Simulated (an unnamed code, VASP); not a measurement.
## Mg4Zr4Cd2MoPb4 in two plane-wave programs

Wanted: the spread between two codes on one cell, functional and k mesh. The structure shown is the end of the VASP relaxation below.

Method: plane waves, with VASP 6.6.1 beside it; single point at PBE, in the unnamed code.

### 1. The starting structure

The cell holds 15 atoms: 4 Pb, 2 Cd, 1 Mo, 4 Zr and 4 Mg. Its edges and angles: a = 8.283 Å, b = 8.283 Å, c = 8.283 Å, α = 132.7°, β = 105.3°, γ = 93.3°. It derives from MgZrCdPb. As first built, before any earlier steps moved the atoms (in the runner's words): sites of the Mg3Zr structure (space group 25) filled with other elements, volume scaled by an estimate. Nearest the centre at fractional (0.658, 0.408, 0.250): Mo7 at 1.68 Å, Pb1 at 2.56 Å, Mg14 at 2.59 Å, Mg12 at 2.60 Å, Pb2 at 2.67 Å, Zr8 at 3.51 Å, Zr10 at 3.51 Å, Zr11 at 3.66 Å.

As a file:

```xyz
15
Lattice="-3.3218 5.0237 5.6863 3.3218 -5.0237 5.6863 3.3218 5.0237 -5.6863" Properties=species:S:1:pos:R:3 pbc="T T T"
Pb    0.0017    2.5102    2.0784
Pb    0.0522    2.5109    7.3041
Pb   -0.0566    7.5307    1.6190
Pb    3.3140    2.5095    2.0782
Cd    1.6584    2.5086   -0.9465
Cd    4.9812    2.5061   -1.0383
Mo    1.6585    7.5276   -0.7838
Zr    1.6598   -0.0718    0.8426
Zr    1.6589   -0.0643    6.6356
Zr    1.6572    5.0892    0.8406
Zr    4.9797    0.0578    0.9557
Mg    3.2826    5.0457   -1.7849
Mg    0.0355   -0.0294    9.5913
Mg   -0.0407    4.9944    3.9047
Mg    3.3561    0.0225    3.9017
```

### 2. VASP: relaxation, PBE

This run makes the geometry at which the two programs are then compared.

Lines of VASP's logs that name or quote its potential files are left out.

INCAR

```
SYSTEM = Mg4Zr4Cd2MoPb4
PREC = Normal
ENCUT = 280
EDIFF = 1E-05
NELM = 120
ISMEAR = 1
SIGMA = 0.15
LREAL = Auto
ALGO = Fast
GGA = PE
NBANDS = 66
LORBIT = 11
LWAVE = .FALSE.
LCHARG = .FALSE.
KPAR = 3
IBRION = 2
NSW = 50
ISIF = 2
EDIFFG = -0.04
POTIM = 0.4
MAXMIX = 40
ISYM = 0
```

POSCAR

```
Mg4Zr4Cd2MoPb4
1.0
   -3.3218070963      5.0237419559      5.6863168110
    3.3218070963     -5.0237419559      5.6863168110
    3.3218070963      5.0237419559     -5.6863168110
Pb Cd Mo Zr Mg
4 2 1 4 4
Direct
    0.4036137912      0.1530186707      0.2526758204
    0.9039843637      0.6482591723      0.2478791173
    0.9031950949      0.1504219022      0.7495402944
    0.4024152411      0.6532441245      0.7509420351
    0.1567118568      0.1548191083      0.4974586915
    0.1574487476      0.6591724512      0.0018818412
    0.6573863609      0.1555444497     -0.0028658183
    0.0934622486      0.3400566747      0.2517462186
    0.5850483920      0.8306468542      0.2380781187
    0.5899233700      0.3382271372      0.7491543006
    0.0862383294      0.8448274224      0.7541620313
    0.3540562352      0.3589185211      0.0074368727
    0.8486168055      0.8503500087     -0.0048279426
    0.8479582426      0.3507295231      0.4978850738
    0.3495494816      0.8512131742      0.4979025455
```

KPOINTS

```
Automatic mesh
0
Gamma
3 3 3
0 0 0
```

The projector-augmented-wave data sets are Pb, Cd, Mo, Zr_sv and Mg (PBE family, release 64).

Run with:

```bash
> mpirun -np 3 vasp_std
```

Numbers of over 12 decimals in the logs are rounded to 6 here.

Log:

```text
[banner, memory and clock lines left out]
running    3 mpi-ranks, on    1 nodes
 distrk:  each k-point on    1 cores,    3 groups
 distr:  one band on    1 cores,    1 groups

 POSCAR found type information on POSCAR PbCdMoZrMg
 POSCAR found :  5 types and      15 ions
 LDA part: xc-table for (Slater+PW92), standard interpolation
 POSCAR, INCAR and KPOINTS ok, starting setup
 FFT: planning ... GRIDC
 FFT: planning ... GRID_SOFT
 FFT: planning ... GRID
 WAVECAR not read
 entering main loop
       N       E                     dE             d eps       ncg     rms          rms(c)
DAV:   1     0.554441209598E+03    0.55444E+03   -0.33532E+04  2016   0.856E+02
DAV:   2    -0.101600705094E+02   -0.56460E+03   -0.54598E+03  2100   0.270E+02
DAV:   3    -0.614091744267E+02   -0.51249E+02   -0.50116E+02  2624   0.628E+01
DAV:   4    -0.667166343130E+02   -0.53075E+01   -0.52641E+01  3016   0.166E+01
DAV:   5    -0.670751274435E+02   -0.35849E+00   -0.35829E+00  2632   0.356E+00    0.196E+01
RMM:   6    -0.642358300531E+02    0.28393E+01   -0.78381E+00  1996   0.868E+00    0.976E+00
RMM:   7    -0.677294566005E+02   -0.34936E+01   -0.75466E+00  2464   0.505E+00    0.137E+01
RMM:   8    -0.636143440347E+02    0.41151E+01   -0.24553E+00  2216   0.339E+00    0.381E+00
RMM:   9    -0.636387311301E+02   -0.24387E-01   -0.11310E+00  2475   0.201E+00    0.227E+00
RMM:  10    -0.635836689508E+02    0.55062E-01   -0.24160E-01  2476   0.130E+00    0.917E-01
RMM:  11    -0.635815166859E+02    0.21523E-02   -0.62733E-02  2639   0.611E-01    0.854E-01
RMM:  12    -0.635744355000E+02    0.70812E-02   -0.29754E-02  2942   0.353E-01    0.240E-01
RMM:  13    -0.635747111212E+02   -0.27562E-03   -0.78861E-03  2995   0.201E-01    0.118E-01
RMM:  14    -0.635750028477E+02   -0.29173E-03   -0.32266E-03  3073   0.120E-01    0.914E-02
RMM:  15    -0.635750517596E+02   -0.48912E-04   -0.13214E-03  3091   0.809E-02    0.228E-02
RMM:  16    -0.635751073964E+02   -0.55637E-04   -0.66290E-04  2935   0.542E-02    0.158E-02
RMM:  17    -0.635751297835E+02   -0.22387E-04   -0.26452E-04  2679   0.383E-02    0.108E-02
RMM:  18    -0.635751424830E+02   -0.12700E-04   -0.13218E-04  2301   0.288E-02    0.748E-03
RMM:  19    -0.635751479900E+02   -0.55069E-05   -0.68276E-05  2052   0.237E-02
   1 F= -.63575148E+02 E0= -.63567711E+02  d E =-.635751E+02
[... from here on, the cycles between the ionic steps are left out ...]
   2 F= -.63813759E+02 E0= -.63806246E+02  d E =-.238611E+00
   8 F= -.64408902E+02 E0= -.64410293E+02  d E =-.771681E-01
[...]
WARNING in EDDRMM: call to ZHEGV failed, returncode =   8  4     46
   9 F= -.64409554E+02 E0= -.64410837E+02  d E =-.778201E-01
  10 F= -.64422081E+02 E0= -.64423986E+02  d E =-.125269E-01
  11 F= -.64424442E+02 E0= -.64426722E+02  d E =-.148882E-01
  12 F= -.64433633E+02 E0= -.64436572E+02  d E =-.919027E-02
[...]
WARNING in EDDRMM: call to ZHEGV failed, returncode =   8  4     41
  13 F= -.64434875E+02 E0= -.64438102E+02  d E =-.104328E-01
  14 F= -.64438987E+02 E0= -.64442386E+02  d E =-.411190E-02
[...]
WARNING in EDDRMM: call to ZHEGV failed, returncode =   6  3     45
  15 F= -.64440402E+02 E0= -.64443946E+02  d E =-.552664E-02
  16 F= -.64443447E+02 E0= -.64446918E+02  d E =-.304486E-02
[...]
WARNING in EDDRMM: call to ZHEGV failed, returncode =   6  3     49
  17 F= -.64443952E+02 E0= -.64447386E+02  d E =-.355058E-02
 curvature:  -5.36 expect dE=-0.256E-02 dE for cont linesearch -0.738E-05
 trial: gam= 0.52718 g(F)=  0.478E-03 g(S)=  0.000E+00 ort = 0.519E-04 (trialstep = 0.426E+01)
 search vector abs. value=  0.108E-02
 bond charge predicted
       N       E                     dE             d eps       ncg     rms          rms(c)
DAV:   1    -0.644435273016E+02    0.42340E-03   -0.13557E+00  1864   0.451E+00    0.192E-01
RMM:   2    -0.644451529401E+02   -0.16256E-02   -0.17662E-02  1986   0.513E-01    0.115E-01
RMM:   3    -0.644453824073E+02   -0.22947E-03   -0.27153E-03  2498   0.180E-01    0.108E-01
RMM:   4    -0.644454010135E+02   -0.18606E-04   -0.64095E-04  2761   0.787E-02    0.632E-02
RMM:   5    -0.644453978590E+02    0.31546E-05   -0.14674E-04  2445   0.388E-02    0.280E-02
RMM:   6    -0.644454020725E+02   -0.42135E-05   -0.52910E-05  1935   0.222E-02
  18 F= -.64445402E+02 E0= -.64448691E+02  d E =-.144958E-02
 trial-energy change:   -0.001450  1 .order   -0.001385   -0.002155   -0.000615
 step:   5.5452(harm=  5.9648)  dis= 0.01004  next Energy=   -64.445496 (dE=-0.154E-02)
 reached required accuracy - stopping structural energy minimisation
```

From OUTCAR (step 2):

```text
ion  position               nearest neighbor table
   1  0.404  0.153  0.253-  10 3.08   8 3.08   9 3.09  11 3.11   5 3.23   6 3.24   4 3.32   4 3.32
                            14 3.35   7 3.36  12 3.40
   2  0.904  0.648  0.248-   8 3.09  10 3.10  11 3.10   9 3.13   7 3.23   3 3.31   6 3.33   3 3.34
                             5 3.35  15 3.36  13 3.42
   3  0.903  0.150  0.750-  11 3.04  10 3.10   8 3.10   9 3.16   7 3.23   2 3.31   2 3.34   5 3.34
                             6 3.36  12 3.40  14 3.40
   4  0.402  0.653  0.751-   9 3.03   8 3.08  10 3.11  11 3.14   6 3.25   5 3.26   1 3.32   1 3.32
                             7 3.34  13 3.36  15 3.40
   5  0.157  0.155  0.497-  15 3.06  13 3.10  14 3.11  12 3.12   1 3.23   8 3.25   4 3.26  10 3.26
                             6 3.30   3 3.34   2 3.35   6 3.35
   6  0.157  0.659  0.002-  15 3.05  12 3.07  13 3.09  14 3.11   9 3.22   1 3.24   4 3.25  11 3.27
                             5 3.30   2 3.33   5 3.35   3 3.36
   7  0.657  0.156  0.997-  13 3.05  14 3.08  15 3.08  12 3.09   2 3.23   3 3.23  10 3.24   8 3.29
                             4 3.34   1 3.36
   8  0.093  0.340  0.252-   1 3.08   4 3.08   2 3.09   3 3.10  13 3.19  14 3.20   5 3.25  11 3.27
                             7 3.29  11 3.37  12 3.39  15 3.40
   9  0.585  0.831  0.238-   4 3.03   1 3.09  12 3.11   2 3.13   3 3.16  15 3.20   6 3.22  10 3.28
                            10 3.37  13 3.40  14 3.44
  10  0.590  0.338  0.749-   1 3.08   2 3.10   3 3.10   4 3.11  15 3.17  12 3.19   7 3.24   5 3.26
                             9 3.28   9 3.37  14 3.40  13 3.41
  11  0.086  0.845  0.754-   3 3.04   2 3.10   1 3.11  13 3.13   4 3.14  14 3.20   6 3.27   8 3.27
                             8 3.37  12 3.43  15 3.44
  12  0.354  0.359  0.007-   6 3.07   7 3.09   9 3.11   5 3.12  10 3.19  15 3.28  15 3.36   8 3.39
                             3 3.40   1 3.40  11 3.43
  13  0.849  0.850  0.995-   7 3.05   6 3.09   5 3.10  11 3.13   8 3.19  14 3.31  14 3.33   4 3.36
                             9 3.40  10 3.41   2 3.42
  14  0.848  0.351  0.498-   7 3.08   5 3.11   6 3.11  11 3.20   8 3.20  13 3.31  13 3.33   1 3.35
                            10 3.40   3 3.40   9 3.44
  15  0.350  0.851  0.498-   6 3.05   5 3.06   7 3.08  10 3.17   9 3.20  12 3.28   2 3.36  12 3.36
                             4 3.40   8 3.40  11 3.44

 Found     14 irreducible k-points:

   k-points           NKPTS =     14   k-points in BZ     NKDIM =     14   number of bands    NBANDS=     66

   dimension x,y,z NGX =    36 NGY =   36 NGZ =   36
   dimension x,y,z NGXF=    72 NGYF=   72 NGZF=   72

   ENCUT  =  280.0 eV  20.58 Ry    4.54 a.u.  11.30 11.30 11.30*2*pi/ulx,y,z

   NELECT =     102.0000    total number of electrons

 k-points in reciprocal lattice and weights: Automatic mesh
   0.00000000  0.00000000  0.00000000       0.037
   0.33333333  0.00000000  0.00000000       0.074
   0.00000000 -0.33333333  0.33333333       0.074
  -0.00000000  0.33333333  0.00000000       0.074
  -0.33333333  0.00000000  0.33333333       0.074
   0.33333333  0.33333333  0.00000000       0.074
   0.33333333 -0.00000000  0.33333333       0.074
   0.00000000  0.33333333  0.33333333       0.074
   0.33333333  0.33333333  0.33333333       0.074
[...]
0.33333333 -0.33333333  0.33333333       0.074
  -0.33333333 -0.33333333  0.33333333       0.074

 average (electrostatic) potential at core
       1 -42.4650       2 -42.4259       3 -42.4262       4 -42.4652       5 -37.1219
       6 -37.1149       7 -38.3025       8 -79.1212       9 -79.4795      10 -79.1164
      11 -79.4790      12 -36.8134      13 -36.8191      14 -36.8180      15 -36.8116

 E-fermi :   4.8975

 k-point     1 :       0.0000    0.0000    0.0000
  band No.  band energies     occupation
    ...
     47       3.8781      2.00000
     48       3.9880      2.00000
     49       4.5808      2.01099
     50       4.8575      1.43426
     51       4.9242      0.70379
     52       5.2382     -0.00605
     53       5.2554     -0.00379
     54       5.3203     -0.00050
     55       5.4221     -0.00001
     56       5.4486     -0.00000
    ...

 k-point     2 :       0.3333    0.0000    0.0000
  band No.  band energies     occupation
    ...
     48       4.1429      2.00000
     49       4.4902      2.00084
     50       4.5694      2.00834
     51       4.7136      2.07092
     52       4.7995      1.88489
     53       5.1286     -0.05163
     54       5.2086     -0.01249
     55       5.4201     -0.00001
     56       5.6653     -0.00000
     57       5.7019     -0.00000
    ...

 k-point     3 :       0.0000   -0.3333    0.3333
  band No.  band energies     occupation
    ...
     48       4.1423      2.00000
     49       4.4894      2.00082
     50       4.5692      2.00829
     51       4.7153      2.07088
     52       4.7995      1.88494
     53       5.1314     -0.04990
     54       5.2086     -0.01248
     55       5.4193     -0.00001
     56       5.6646     -0.00000
     57       5.7010     -0.00000
    ...

  Total       -6.9996725    -12.5338220     -4.5793954     -0.0070313     -0.0048268      0.0017469
  in kB      -29.5457846    -52.9055618    -19.3297372     -0.0296791     -0.0203738      0.0073736
  external PRESSURE =     -33.9270279 kB  Pullay stress =       0.0000000 kB

  energy-cutoff  :      280.00
  volume of cell :      379.57
      direct lattice vectors                 reciprocal lattice vectors
    -3.321807096  5.023741956  5.686316811     0.000000000  0.099527405  0.087930380
     3.321807096 -5.023741956  5.686316811     0.150520480  0.000000000  0.087930380
     3.321807096  5.023741956 -5.686316811     0.150520480  0.099527405  0.000000000

 POSITION                                       TOTAL-FORCE (eV/Angst)
 -----------------------------------------------------------------------------------
      0.00168      2.51021      2.07837         0.014258     -0.001479      0.020373
      0.05223      2.51087      7.30406         0.005537     -0.025913     -0.024349
     -0.05665      7.53072      1.61904        -0.009818      0.008247     -0.023662
      3.31405      2.50951      2.07820        -0.008821      0.002720      0.016082
      1.65836      2.50862     -0.94646         0.003041      0.003505     -0.001226
      4.98116      2.50609     -1.03826        -0.001165      0.002969      0.005900
      1.65853      7.52756     -0.78380        -0.000944     -0.000736      0.000677
      1.65976     -0.07183      0.84265        -0.011333     -0.008962      0.003296
      1.65889     -0.06433      6.63557        -0.008127     -0.010162      0.005008
      1.65723      5.08916      0.84065         0.010145      0.019744      0.007515
      4.97970      0.05784      0.95565         0.007921      0.018879     -0.000386
      3.28263      5.04569     -1.78493         0.003632     -0.000198      0.000402
      0.03551     -0.02941      9.59127        -0.004665     -0.003547     -0.006128
     -0.04073      4.99436      3.90468         0.005851     -0.003601     -0.003741
      3.35611      0.02253      3.90166        -0.005513     -0.001466      0.000239
 -----------------------------------------------------------------------------------
    total drift:                                0.003043      0.011694      0.009728

  FREE ENERGIE OF THE ION-ELECTRON SYSTEM (eV)
  ---------------------------------------------------
  free  energy   TOTEN  =       -64.4454020725 eV

  energy  without entropy=      -64.4552679960  energy(sigma->0) =      -64.44869071

 reached required accuracy - stopping structural energy minimisation

 total charge
# of ion       s       p       d       tot
------------------------------------------
    1        1.633   1.761   0.101   3.495
    2        1.625   1.842   0.125   3.592
    3        1.625   1.842   0.124   3.591
    4        1.633   1.761   0.101   3.495
    5        0.605   0.257   9.454  10.316
    6        0.571   0.263   9.459  10.293
    7        0.365   0.245   4.281   4.891
    8        2.171   5.942   1.628   9.741
    9        2.163   5.933   1.608   9.704
   10        2.171   5.942   1.629   9.742
   11        2.163   5.934   1.607   9.704
   12        0.202   0.129   0.013   0.344
   13        0.202   0.129   0.013   0.344
   14        0.202   0.129   0.013   0.344
   15        0.202   0.130   0.013   0.345
--------------------------------------------------
tot         17.530  32.239  30.172  79.941

[... 3 further parts left out ...]
```

The data sets Pb and Mo keep the semicore shell frozen, which is cheaper and a little less accurate.

(Part 1 of 2 ends here.)

[Lines on the potential files, build, host, timing and source positions are cut from VASP's logs without a mark.]

[Logs are printed without paths, hosts, clocks, repeated set-up lines and the standing remarks that a program may print on its own settings, such as how far it seeks lower states.]

[Hosts, paths, dates, database ids (printed as entryN), source tags and the programs' standing remarks are cut or masked in the printed files.]
